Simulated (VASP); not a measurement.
# ZrSc (P-6m2) in VASP: a series of runs, part 2 of 2

VASP 6.6.1. Earlier steps stand in the parts before.

## (4) Single point, r2SCAN

Contents of POSCAR:

```
ZrSc
1.0
    3.2828456700      0.0000000000      0.0000000000
   -1.6414228400      2.8430277500      0.0000000000
    0.0000000000      0.0000000000      5.1550053600
Zr Sc
1 1
Direct
    0.6666666667      0.3333333333      0.0000000000
    0.0000000000      0.0000000000      0.5000000000
```

Contents of INCAR.step1:

```
PREC = Accurate ; ENCUT = 520
ISMEAR = -1 ; SIGMA = 0.1
LREAL = False ; LASPH = True
NELM = 60 ; NBANDS = 18
GGA = PE ; ALGO = Normal
EDIFF = 1E-4 ; LWAVE = True
LCHARG = False
```

Contents of INCAR.step2:

```
PREC = Accurate ; ENCUT = 520
EDIFF = 1E-6 ; ISMEAR = -1
SIGMA = 0.1 ; LREAL = False
LASPH = True ; NELM = 60
ALGO = Normal ; ISIF = 2
LWAVE = False ; LCHARG = False
METAGGA = R2SCAN ; LMIXTAU = True
NBANDS = 18 ; ISTART = 1
```

Contents of KPOINTS:

```
Automatic mesh
0
Gamma
  10 10 6
```

Potentials or basis: VASP PAW PBE potentials, release 64 (Zr_sv, Sc_sv).

Launch:

```sh
$ cat potpaw_PBE.64/Zr_sv/POTCAR potpaw_PBE.64/Sc_sv/POTCAR > POTCAR
$ cp INCAR.step1 INCAR
$ mpirun -np 1 vasp_std > vasp.out
$ cp INCAR.step2 INCAR
$ mpirun -np 1 vasp_std > vasp.out
```

OUTCAR:

```text
PREC = Accurate
   ENCUT = 520
   EDIFF = 1E-6
   ISMEAR = -1
   LREAL = False
   LASPH = True
   NELM = 60
   ISIF = 2
   METAGGA = R2SCAN
   ISTART = 1

 ion  position               nearest neighbor table
   1  0.667  0.333  0.000-   2 3.20   2 3.20   2 3.20   2 3.20   2 3.20   2 3.20
   2  0.000  0.000  0.500-   1 3.20   1 3.20   1 3.20   1 3.20   1 3.20   1 3.20

  LATTYP: Found a hexagonal cell.
 ALAT       =     3.2828456700
 C/A-ratio  =     1.5702856236

  Lattice vectors:

 A1 = (   3.2828456700,   0.0000000000,   0.0000000000)
 A2 = (  -1.6414228400,   2.8430277500,   0.0000000000)
 A3 = (   0.0000000000,   0.0000000000,   5.1550053600)

Analysis of symmetry for initial positions (statically):
=====================================================================
 Subroutine PRICEL returns:
 Original cell was already a primitive cell.

 Routine SETGRP: Setting up the symmetry group for a
 hexagonal supercell.

 Subroutine GETGRP returns: Found 12 space group operations
 (whereof 12 operations were pure point group operations)
 out of a pool of 24 trial point group operations.

The static configuration has the point symmetry D_3h.

Analysis of symmetry for dynamics (positions and initial velocities):
=====================================================================
 Subroutine PRICEL returns:
 Original cell was already a primitive cell.

 Routine SETGRP: Setting up the symmetry group for a
 hexagonal supercell.

 Subroutine GETGRP returns: Found 12 space group operations
 (whereof 12 operations were pure point group operations)
 out of a pool of 24 trial point group operations.

The dynamic configuration has the point symmetry D_3h.

 Subroutine INISYM returns: Found 12 space group operations
 (whereof 12 operations are pure point group operations),
 and found     1 'primitive' translations

----------------------------------------------------------------------------------------

                                     Primitive cell
[... 109 lines left out ...]
   IMIX   =      4    mixing-type and parameters
     AMIX     =   0.40;   BMIX     =  1.00
     AMIX_MAG =   1.60;   BMIX_MAG =  1.00
  volume/ion in A,a.u.               =      24.06       162.34
  Fermi-wavevector in a.u.,A,eV,Ry     =   1.280061  2.418964 22.293898  1.638555
  Thomas-Fermi vector in A             =   2.412510
   LORBIT       =      0    0 simple, 1 ext, 2 COOP (PROOUT), +10 PAW based schemes
   METAGGA = R2SCAN    functional components
   LHFCALC =     F    Hartree Fock is set to
   AEXX    =    0.0000 exact exchange contribution
   IVDW    =     0    specifies the selected vdW correction
   LEPSILON=     F    determine dielectric tensor
   LRPA    =     F    only Hartree local field effects (RPA)
 non-spin polarized calculation
  energy-cutoff  :      520.00
  volume of cell :       48.11
 maximum number of plane-waves:      1312
   NGX = 13   NGY = 13   NGZ = 19

 number of electron      23.0000001 magnetization

 Free energy of the ion-electron system (eV)
  ---------------------------------------------------
  ext. energy  EPLUGINS =         0.00000000
  ---------------------------------------------------
  free energy    TOTEN  =       -34.14627441 eV

  energy without entropy =      -34.05657986  energy(sigma->0) =      -34.10142713

 E-fermi :   6.1498     XC(G=0): -11.2565

 val. band max:        6.1357040118   @ k =   0.5000   0.0000   0.5000
 cond. band min:       6.1504962474   @ k =   0.4000   0.0000   0.5000
 fundamental gap:      0.0147922356
 Fermi energy:         6.1498045063

 k-point     1 :       0.0000    0.0000    0.0000
  band No.  band energies     occupation
      1     -45.2214      2.00000
      2     -44.2070      2.00000
      3     -22.9868      2.00000
      4     -22.7239      2.00000
      5     -22.7238      2.00000
      6     -21.5283      2.00000
[... 481 lines left out ...]
      5     -22.8127      2.00000
      6     -21.7636      2.00000
[... 10 lines left out ...]
     17      10.6097      0.00000
     18      10.7410      0.00000

 [... further k-points ...]

------------------------ aborting loop because EDIFF is reached ----------------------------------------

  FORCE on cell =-STRESS in cart. coord.  units (eV):
  Direction    XX          YY          ZZ          XY          YZ          ZX
  --------------------------------------------------------------------------------------
  -------------------------------------------------------------------------------------
  Total       -0.0745814     -0.0745814      0.0530494      0.0000000      0.0000000     -0.0000000
  in kB       -2.4835932     -2.4835932      1.7665668      0.0000000      0.0000000     -0.0000000
  external PRESSURE =      -1.0668732 kB  Pullay stress =       0.0000000 kB

 VOLUME and BASIS-vectors are now :
 -----------------------------------------------------------------------------
  energy-cutoff  :      520.00
  volume of cell :       48.11
      direct lattice vectors                 reciprocal lattice vectors
     3.282845670  0.000000000  0.000000000     0.304613771  0.175868843  0.000000000
    -1.641422840  2.843027750  0.000000000     0.000000000  0.351737685  0.000000000
     0.000000000  0.000000000  5.155005360     0.000000000  0.000000000  0.193986219

 POSITION                                       TOTAL-FORCE (eV/Angst)
 -----------------------------------------------------------------------------------
      1.64142      0.94768      0.00000         0.000000      0.000000      0.000000
      0.00000      0.00000      2.57750        -0.000000     -0.000000      0.000000
 -----------------------------------------------------------------------------------
    total drift:                               -0.000000      0.000000      0.000000

  FREE ENERGIE OF THE ION-ELECTRON SYSTEM (eV)
  ---------------------------------------------------
  free  energy   TOTEN  =       -34.1462744114 eV

  energy  without entropy=      -34.0565798567  energy(sigma->0) =      -34.10142713
```

OSZICAR.step1:

```text
N       E                     dE             d eps       ncg     rms          rms(c)
DAV:   1     0.285231735665E+03    0.28523E+03   -0.11778E+04  2048   0.129E+03
DAV:   2     0.553101221866E+01   -0.27970E+03   -0.27495E+03  2160   0.435E+02
DAV:   3    -0.142689881458E+02   -0.19800E+02   -0.19333E+02  3398   0.114E+02
DAV:   4    -0.158749963861E+02   -0.16060E+01   -0.15998E+01  3194   0.240E+01
DAV:   5    -0.159556605897E+02   -0.80664E-01   -0.80627E-01  3204   0.385E+00    0.108E+01
DAV:   6    -0.150958308643E+02    0.85983E+00   -0.46198E+00  3088   0.233E+01    0.408E+00
DAV:   7    -0.149560105956E+02    0.13982E+00   -0.31335E+00  3514   0.797E+00    0.261E+00
DAV:   8    -0.148142591611E+02    0.14175E+00   -0.77016E-01  3166   0.736E+00    0.840E-01
DAV:   9    -0.148137850026E+02    0.47416E-03   -0.26257E-02  2986   0.184E+00    0.216E-01
DAV:  10    -0.148128021478E+02    0.98285E-03   -0.54654E-03  3176   0.614E-01    0.703E-02
DAV:  11    -0.148127849457E+02    0.17202E-04   -0.11979E-04  1818   0.119E-01
   1 F= -.14812785E+02 E0= -.14763349E+02  d E =-.988712E-01
```

Wall time 81 s (1 thread of Intel Xeon 6975P-C (Granite Rapids), shared host); peak memory 0.19 GiB.

What came out:

```yaml
Free_energy: -34.1463 eV
Pressure: -0.1 GPa
Band_gap_on_the_k_mesh: none (metal or under the smearing width)
```

Levels at points of the mesh, in eV from the Fermi level:
```csv
k point,band 10,band 11,band 12,band 13,band 14,band 15
"(0.00, 0.00, 0.00)",-2.38,0.85,1.43,1.43,1.85,2.24
"(0.50, 0.00, 0.00)",-1.51,-1.40,-0.42,1.27,1.35,2.02
"(0.00, 0.00, 0.50)",-3.73,0.23,1.14,1.22,1.22,1.67
"(0.50, 0.00, 0.50)",-2.20,-0.40,-0.01,1.38,1.58,2.57
```

Caveat: the PAW data sets were made with another functional, which shifts forces and pressure a little.

## (5) Overview

```tsv
k mesh	mesh quality	gap on the mesh (eV)	pressure (GPa)
6 × 6 × 4	coarse	none	-0.2
8 × 8 × 5	not flagged	none	-0.1
10 × 10 × 6	not flagged	none	-0.1
```

Alike in all rows: task single point; level r2SCAN; potentials or basis VASP PAW PBE potentials, release 64 (Zr_sv, Sc_sv); no spin polarisation; cell as given; cutoff (eV) 520; smearing fermi-dirac 0.1 eV.

Caveats: some runs use coarse meshes; the PAW data sets were made with another functional, which shifts forces and pressure a little.

Absolute energies hang on the potentials; compare differences alone.
